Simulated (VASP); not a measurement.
# YTe (Fm-3m) in VASP: further runs

One crystal, YTe, is run at these levels: PBE; tasks: single point.

Everything below comes from runs of VASP 6.6.1. Logs are shortened: lines on timing, memory, paths and dates and some standing lists are left out, and cuts for length are marked.

### Step 1. The crystal as given

It takes space group Fm-3m (No. 225, cubic). The conventional cell has a = 6.080 Å, b = 6.080 Å, c = 6.080 Å, α = 90.00°, β = 90.00°, γ = 90.00°. Around Te (site symmetry m-3m) lie 6 Y at 3.04 Å. Around Y (site symmetry m-3m) lie 6 Te at 3.04 Å.

### Step 2. Single point, PBE

File INCAR:

```
SYSTEM = YTe
PREC = Accurate ; ENCUT = 500
EDIFF = 1E-6 ; ISMEAR = 0
SIGMA = 0.02 ; LREAL = .FALSE.
LASPH = .TRUE. ; NELM = 60
ALGO = Normal ; ISIF = 2
LWAVE = .FALSE. ; LCHARG = .TRUE.
GGA = PE ; LELF = .TRUE.
LVHAR = .TRUE.
```

File KPOINTS:

```
regular mesh
0
G
  4 4 4
  0 0 0
```

File POSCAR:

```
YTe
1.0
    0.0000000000      3.0400000000      3.0400000000
    3.0400000000      0.0000000000      3.0400000000
    3.0400000000      3.0400000000      0.0000000000
Te Y
1 1
Direct
    0.0000000000      0.0000000000      0.0000000000
    0.5000000000      0.5000000000      0.5000000000
```

Potentials or basis: VASP PAW PBE potentials, release 64 (Te_GW, Y_sv_GW).

On the command line:

```sh
$ cat potpaw_PBE.64/Te_GW/POTCAR potpaw_PBE.64/Y_sv_GW/POTCAR > POTCAR
$ mpirun -np 1 vasp_std > vasp.out
```

OUTCAR:

```text
SYSTEM = YTe
   PREC = Accurate
   ENCUT = 500
   EDIFF = 1E-6
   ISMEAR = 0
   LREAL = .FALSE.
   LASPH = .TRUE.
   NELM = 60
   ISIF = 2
   GGA = PE

 ion  position               nearest neighbor table
   1  0.000  0.000  0.000-   2 3.04   2 3.04   2 3.04   2 3.04   2 3.04   2 3.04
   2  0.500  0.500  0.500-   1 3.04   1 3.04   1 3.04   1 3.04   1 3.04   1 3.04

  LATTYP: Found a face centered cubic cell.
 ALAT       =     6.0800000000

  Lattice vectors:

 A1 = (   0.0000000000,   3.0400000000,   3.0400000000)
 A2 = (   3.0400000000,   0.0000000000,   3.0400000000)
 A3 = (   3.0400000000,   3.0400000000,   0.0000000000)

Analysis of symmetry for initial positions (statically):
=====================================================================
 Subroutine PRICEL returns:
 Original cell was already a primitive cell.

 Routine SETGRP: Setting up the symmetry group for a
 face centered cubic supercell.

 Subroutine GETGRP returns: Found 48 space group operations
 (whereof 48 operations were pure point group operations)
 out of a pool of 48 trial point group operations.

The static configuration has the point symmetry O_h .

Analysis of symmetry for dynamics (positions and initial velocities):
=====================================================================
 Subroutine PRICEL returns:
 Original cell was already a primitive cell.

 Routine SETGRP: Setting up the symmetry group for a
 face centered cubic supercell.

 Subroutine GETGRP returns: Found 48 space group operations
 (whereof 48 operations were pure point group operations)
 out of a pool of 48 trial point group operations.

The dynamic configuration has the point symmetry O_h .

 Subroutine INISYM returns: Found 48 space group operations
 (whereof 48 operations are pure point group operations),
 and found     1 'primitive' translations

----------------------------------------------------------------------------------------

                                     Primitive cell

  volume of cell :      56.1889

  direct lattice vectors                    reciprocal lattice vectors
     0.000000000  3.040000000  3.040000000    -0.164473684  0.164473684  0.164473684
     3.040000000  0.000000000  3.040000000     0.164473684 -0.164473684  0.164473684
     3.040000000  3.040000000  0.000000000     0.164473684  0.164473684 -0.164473684

  length of vectors
     4.299209230  4.299209230  4.299209230     0.284876778  0.284876778  0.284876778

  position of ions in fractional coordinates (direct lattice)
     0.000000000  0.000000000  0.000000000
     0.500000000  0.500000000  0.500000000

  ion indices of the primitive-cell ions
   primitive index   ion index
                 1           1
                 2           2

----------------------------------------------------------------------------------------

 KPOINTS: regular mesh

Automatic generation of k-mesh.
 Grid dimensions read from file:
 generate k-points for:    4    4    4

 Generating k-lattice:

  Cartesian coordinates                     Fractional coordinates (reciprocal lattice)
    -0.041118421  0.041118421  0.041118421     0.250000000  0.000000000  0.000000000
     0.041118421 -0.041118421  0.041118421     0.000000000  0.250000000  0.000000000
     0.041118421  0.041118421 -0.041118421     0.000000000  0.000000000  0.250000000

  Length of vectors
     0.071219194  0.071219194  0.071219194

  Shift w.r.t. Gamma in fractional coordinates (k-lattice)
     0.000000000  0.000000000  0.000000000

 Subroutine IBZKPT returns following result:
 ===========================================

 Found      8 irreducible k-points:

 Following reciprocal coordinates:
            Coordinates               Weight
  0.000000  0.000000  0.000000      1.000000
  0.250000  0.000000  0.000000      8.000000
  0.500000  0.000000  0.000000      4.000000
  0.250000  0.250000  0.000000      6.000000
  0.500000  0.250000  0.000000     24.000000
 -0.250000  0.250000  0.000000     12.000000
  0.500000  0.500000  0.000000      3.000000
 -0.250000  0.500000  0.250000      6.000000
   k-points           NKPTS =      8   k-points in BZ     NKDIM =      8   number of bands    NBANDS=     12
   number of dos      NEDOS =    301   number of ions     NIONS =      2
   total plane-waves  NPLWV =  32768
   dimension x,y,z NGX =    32 NGY =   32 NGZ =   32
   dimension x,y,z NGXF=    64 NGYF=   64 NGZF=   64
   ions per type =               1   1
   NGX,Y,Z   is equivalent  to a cutoff of  12.37, 12.37, 12.37 a.u.
   NGXF,Y,Z  is equivalent  to a cutoff of  24.75, 24.75, 24.75 a.u.
 SYSTEM =  YTe
   PREC   = accura    normal or accurate (medium, high low for compatibility)
   ISTART =      0    job   : 0-new  1-cont  2-samecut
   ICHARG =      2    charge: 1-file 2-atom 10-const
   ISPIN  =      1    spin polarized calculation?
   LNONCOLLINEAR =      F non collinear calculations
   LSORBIT =      F    spin-orbit coupling
   LASPH  =      T    aspherical Exc in radial PAW
   ENCUT  =  500.0 eV  36.75 Ry    6.06 a.u.   7.84  7.84  7.84*2*pi/ulx,y,z
   NELM   =     60;   NELMIN=  2; NELMDL= -5     # of ELM steps
   EDIFF  = 0.1E-05   stopping-criterion for ELM
   LREAL  =      F    real-space projection
   EDIFFG = 0.1E-04   stopping-criterion for IOM
   NSW    =      0    number of steps for IOM
   IBRION =     -1    ionic relax: 0-MD 1-quasi-New 2-CG
   NFREE  =      0    steps in history (QN), initial steepest desc. (CG)
   ISIF   =      2    stress and relaxation
   ISYM   =      2    0-nonsym 1-usesym 2-fastsym
   POTIM  = 0.5000    time-step for ionic-motion
   TEBEG  =    0.0;   TEEND  =   0.0 temperature during run
   PSTRESS=    0.0 pullay stress
   NELECT =      17.0000    total number of electrons
   NUPDOWN=      -1.0000    fix difference up-down
   EMIN   =  10.00;   EMAX   =-10.00  energy-range for DOS
   EFERMI =   0.00;   METHOD = LEGACY
   ISMEAR =     0;   SIGMA  =   0.02  broadening in eV -4-tet -1-fermi 0-gaus
   EFERMI_NEDOS =   21; number of points for ismear=-14 and -15
   IALGO  =     38    algorithm
   IMIX   =      4    mixing-type and parameters
     AMIX     =   0.40;   BMIX     =  1.00
     AMIX_MAG =   1.60;   BMIX_MAG =  1.00
  volume/ion in A,a.u.               =      28.09       189.59
  Fermi-wavevector in a.u.,A,eV,Ry     =   1.099025  2.076856 16.433877  1.207856
  Thomas-Fermi vector in A             =   2.235412
   LORBIT       =      0    0 simple, 1 ext, 2 COOP (PROOUT), +10 PAW based schemes
   GGA     = PE    functional components
   LHFCALC =     F    Hartree Fock is set to
   AEXX    =    0.0000 exact exchange contribution
   IVDW    =     0    specifies the selected vdW correction
   LEPSILON=     F    determine dielectric tensor
   LRPA    =     F    only Hartree local field effects (RPA)
 non-spin polarized calculation
 Gauss-broadening in eV      SIGMA  =   0.02
  energy-cutoff  :      500.00
  volume of cell :       56.19
 maximum number of plane-waves:      1458
   NGX = 15   NGY = 15   NGZ = 15

 number of electron      17.0000002 magnetization

 Free energy of the ion-electron system (eV)
  ---------------------------------------------------
  ext. energy  EPLUGINS =         0.00000000
  ---------------------------------------------------
  free energy    TOTEN  =       -14.34495445 eV

  energy without entropy =      -14.34400808  energy(sigma->0) =      -14.34448127

 E-fermi :   8.5509     XC(G=0):  -9.9429

 val. band max:        8.5264239063   @ k =   0.5000   0.2500   0.0000
 cond. band min:       8.6006347850   @ k =   0.0000   0.0000   0.0000
 fundamental gap:      0.0742108786
 Fermi energy:         8.5509090395

 k-point     1 :       0.0000    0.0000    0.0000
  band No.  band energies     occupation
      1     -34.9035      2.00000
      2     -14.9168      2.00000
      3     -14.9168      2.00000
      4     -14.9168      2.00000
      5      -4.3959      2.00000
      6       6.6824      2.00000
      7       6.6824      2.00000
      8       6.6824      2.00000
      9       8.6006      0.00044
     10       8.6006      0.00044
     11       8.6008      0.00042
     12       9.2074      0.00000

 k-point     2 :       0.2500    0.0000    0.0000
  band No.  band energies     occupation
      1     -34.9001      2.00000
      2     -14.9905      2.00000
      3     -14.9195      2.00000
      4     -14.9195      2.00000
      5      -3.8823      2.00000
      6       4.1315      2.00000
      7       5.3971      2.00000
      8       5.3971      2.00000
      9       9.1006      0.00000
     10       9.4082      0.00000
     11       9.4082      0.00000
     12      11.4562      0.00000

 k-point     3 :       0.5000    0.0000    0.0000
  band No.  band energies     occupation
      1     -34.8973      2.00000
      2     -15.0625      2.00000
      3     -14.9223      2.00000
      4     -14.9223      2.00000
      5      -3.2414      2.00000
      6       2.5002      2.00000
      7       4.6958      2.00000
      8       4.6958      2.00000
      9      10.4714      0.00000
     10      10.6585      0.00000
     11      10.6585      0.00000
     12      10.8198      0.00000

 k-point     4 :       0.2500    0.2500    0.0000
  band No.  band energies     occupation
      1     -34.8990      2.00000
      2     -14.9759      2.00000
      3     -14.9385      2.00000
      4     -14.9385      2.00000
      5      -3.8438      2.00000
      6       3.8973      2.00000
      7       5.7974      2.00000
      8       5.7974      2.00000
      9       7.6042      2.00000
     10       9.6248      0.00000
     11      10.5454      0.00000
     12      10.6989      0.00000

 k-point     5 :       0.5000    0.2500    0.0000
  band No.  band energies     occupation
      1     -34.8954      2.00000
      2     -15.0262      2.00000
      3     -14.9595      2.00000
      4     -14.9415      2.00000
      5      -3.4065      2.00000
      6       3.3377      2.00000
      7       4.4694      2.00000
      8       5.0665      2.00000
      9       8.5264      1.91661
     10      10.9188      0.00000
     11      10.9750      0.00000
     12      11.5034      0.00000

 k-point     6 :      -0.2500    0.2500    0.0000
  band No.  band energies     occupation
      1     -34.8967      2.00000
      2     -15.0167      2.00000
      3     -14.9654      2.00000
      4     -14.9225      2.00000
      5      -3.4386      2.00000
      6       3.2466      2.00000
      7       4.6512      2.00000
      8       4.8104      2.00000
      9       9.8523      0.00000
     10      10.3538      0.00000
     11      10.4507      0.00000
     12      10.6591      0.00000

 k-point     7 :       0.5000    0.5000    0.0000
  band No.  band energies     occupation
      1     -34.8940      2.00000
      2     -15.0252      2.00000
      3     -14.9607      2.00000
      4     -14.9607      2.00000
      5      -3.5585      2.00000
      6       3.7196      2.00000
      7       5.5348      2.00000
      8       5.5348      2.00000
      9       6.9288      2.00000
     10      10.1339      0.00000
     11      10.4346      0.00000
     12      11.4452      0.00000

 k-point     8 :      -0.2500    0.5000    0.2500
  band No.  band energies     occupation
      1     -34.8940      2.00000
      2     -14.9927      2.00000
      3     -14.9927      2.00000
      4     -14.9647      2.00000
      5      -3.3774      2.00000
      6       4.2043      2.00000
      7       4.2043      2.00000
      8       4.2716      2.00000
      9       9.6785      0.00000
     10       9.6785      0.00000
     11      10.3805      0.00000
     12      11.4981      0.00000

------------------------ aborting loop because EDIFF is reached ----------------------------------------

  FORCE on cell =-STRESS in cart. coord.  units (eV):
  Direction    XX          YY          ZZ          XY          YZ          ZX
  --------------------------------------------------------------------------------------
  -------------------------------------------------------------------------------------
  Total        0.9880045      0.9880045      0.9880045      0.0000000     -0.0000000     -0.0000000
  in kB       28.1720710     28.1720710     28.1720710      0.0000000     -0.0000000     -0.0000000
  external PRESSURE =      28.1720710 kB  Pullay stress =       0.0000000 kB

 VOLUME and BASIS-vectors are now :
 -----------------------------------------------------------------------------
  energy-cutoff  :      500.00
  volume of cell :       56.19
      direct lattice vectors                 reciprocal lattice vectors
     0.000000000  3.040000000  3.040000000    -0.164473684  0.164473684  0.164473684
     3.040000000  0.000000000  3.040000000     0.164473684 -0.164473684  0.164473684
     3.040000000  3.040000000  0.000000000     0.164473684  0.164473684 -0.164473684

 POSITION                                       TOTAL-FORCE (eV/Angst)
 -----------------------------------------------------------------------------------
      0.00000      0.00000      0.00000         0.000000      0.000000      0.000000
      3.04000      3.04000      3.04000        -0.000000      0.000000     -0.000000
 -----------------------------------------------------------------------------------
    total drift:                                0.000000     -0.000000      0.000000

  FREE ENERGIE OF THE ION-ELECTRON SYSTEM (eV)
  ---------------------------------------------------
  free  energy   TOTEN  =       -14.3449544511 eV

  energy  without entropy=      -14.3440080808  energy(sigma->0) =      -14.34448127
```

It took 8 s on 1 thread of AMD EPYC 9R45 (Zen 5), shared host; peak memory 0.14 GiB.

Results:

* Free energy: -14.3450 eV
* Pressure: 2.8 GPa
* Band gap on the k mesh: none (metal or under the smearing width)

Caveat: the k mesh is coarse (spacing up to 0.45 Å⁻¹), so the values aren't converged. The run has no spin-orbit coupling, so splittings on Te are missing.

### Step 3. Single point, PBE

File INCAR:

```
ALGO     = Normal         # electronic algorithm
EDIFF    = 1E-7           # SCF threshold, eV
ENCUT    = 350            # plane-wave cutoff, eV
GGA      = PE             # functional
ISIF     = 2              # what is computed and relaxed
ISMEAR   = 0              # smearing method
LASPH    = True           # aspherical terms in the spheres
LCHARG   = False          # write CHGCAR
LREAL    = False          # projectors in reciprocal space
LWAVE    = False          # write WAVECAR
NBANDS   = 16             # bands
NELM     = 80             # most SCF steps
PREC     = Accurate       # precision mode
SIGMA    = 0.02           # smearing width, eV
```

File KPOINTS:

```
k-points
0
Gamma
  3 3 3
```

POSCAR is that of step 2.

Potentials or basis: VASP PAW PBE potentials, release 64 (Te_GW, Y_sv_GW).

On the command line:

```sh
$ cat potpaw_PBE.64/Te_GW/POTCAR potpaw_PBE.64/Y_sv_GW/POTCAR > POTCAR
$ mpirun -np 1 vasp_std > vasp.out
```

OUTCAR:

```text
EDIFF = 1E-7
   ENCUT = 350
   GGA = PE
   ISIF = 2
   ISMEAR = 0
   LASPH = True
   LREAL = False
   NELM = 80
   PREC = Accurate

 ion  position               nearest neighbor table
   1  0.000  0.000  0.000-   2 3.04   2 3.04   2 3.04   2 3.04   2 3.04   2 3.04
   2  0.500  0.500  0.500-   1 3.04   1 3.04   1 3.04   1 3.04   1 3.04   1 3.04

  LATTYP: Found a face centered cubic cell.
 ALAT       =     6.0800000000

  Lattice vectors:

 A1 = (   0.0000000000,   3.0400000000,   3.0400000000)
[... 241 lines left out ...]
------------------------ aborting loop because EDIFF is reached ----------------------------------------

  FORCE on cell =-STRESS in cart. coord.  units (eV):
  Direction    XX          YY          ZZ          XY          YZ          ZX
  --------------------------------------------------------------------------------------
  -------------------------------------------------------------------------------------
  Total        1.1322747      1.1322747      1.1322747      0.0000000      0.0000000     -0.0000000
  in kB       32.2858079     32.2858079     32.2858079      0.0000000      0.0000000     -0.0000000
  external PRESSURE =      32.2858079 kB  Pullay stress =       0.0000000 kB

 VOLUME and BASIS-vectors are now :
 -----------------------------------------------------------------------------
  energy-cutoff  :      350.00
  volume of cell :       56.19
      direct lattice vectors                 reciprocal lattice vectors
     0.000000000  3.040000000  3.040000000    -0.164473684  0.164473684  0.164473684
     3.040000000  0.000000000  3.040000000     0.164473684 -0.164473684  0.164473684
     3.040000000  3.040000000  0.000000000     0.164473684  0.164473684 -0.164473684

 POSITION                                       TOTAL-FORCE (eV/Angst)
 -----------------------------------------------------------------------------------
      0.00000      0.00000      0.00000         0.000000     -0.000000     -0.000000
      3.04000      3.04000      3.04000         0.000000      0.000000      0.000000
 -----------------------------------------------------------------------------------
    total drift:                                0.000000      0.000000      0.000000

  FREE ENERGIE OF THE ION-ELECTRON SYSTEM (eV)
  ---------------------------------------------------
  free  energy   TOTEN  =       -14.2479117847 eV

  energy  without entropy=      -14.2431450020  energy(sigma->0) =      -14.24552839
```

Wall time 6.2 s (1 thread of AMD EPYC 9R45 (Zen 5), shared host); peak memory 0.13 GiB.

Results:

* Free energy: -14.2479 eV
* Band gap on the k mesh: none (metal or under the smearing width)

Caveat: the k mesh is coarse (spacing up to 0.60 Å⁻¹), so the values aren't converged; the cutoff is under 1.25 times the usual one of these potentials, so pressure, stress and relaxed cells hold a basis-set (Pulay) error. Spin-orbit coupling is left out, which matters for the levels of Te.

### Step 4. For comparison

An earlier run on the cell as given: functional PBE; potentials or basis VASP PAW PBE potentials, release 64 (Te, Y_sv); cutoff 520 eV; k mesh 8 × 8 × 8; occupations fermi-dirac, width 0.05 eV; no spin polarisation.

* Pressure: 3.0 GPa
* Band gap on the k mesh: none (metal or under the smearing width)

### Step 5. Overview

```tsv
potentials or basis	k mesh	cutoff (eV)	smearing	mesh quality	gap on the mesh (eV)	pressure (GPa)
VASP PAW PBE potentials, release 64 (Te_GW, Y_sv_GW)	4 × 4 × 4	500	gaussian 0.02 eV	coarse	none	2.8
VASP PAW PBE potentials, release 64 (Te_GW, Y_sv_GW)	3 × 3 × 3	350	gaussian 0.02 eV	coarse	none	-
VASP PAW PBE potentials, release 64 (Te, Y_sv)	8 × 8 × 8	520	fermi-dirac 0.05 eV	not flagged	none	3.0
```

Alike in all rows: task single point; level PBE; no spin polarisation; cell as given.

Caveats: some runs use coarse meshes; the cutoff is under 1.25 times the usual one of these potentials, so pressure, stress and relaxed cells hold a basis-set (Pulay) error (some runs).

Absolute energies hang on the potentials; compare differences alone.
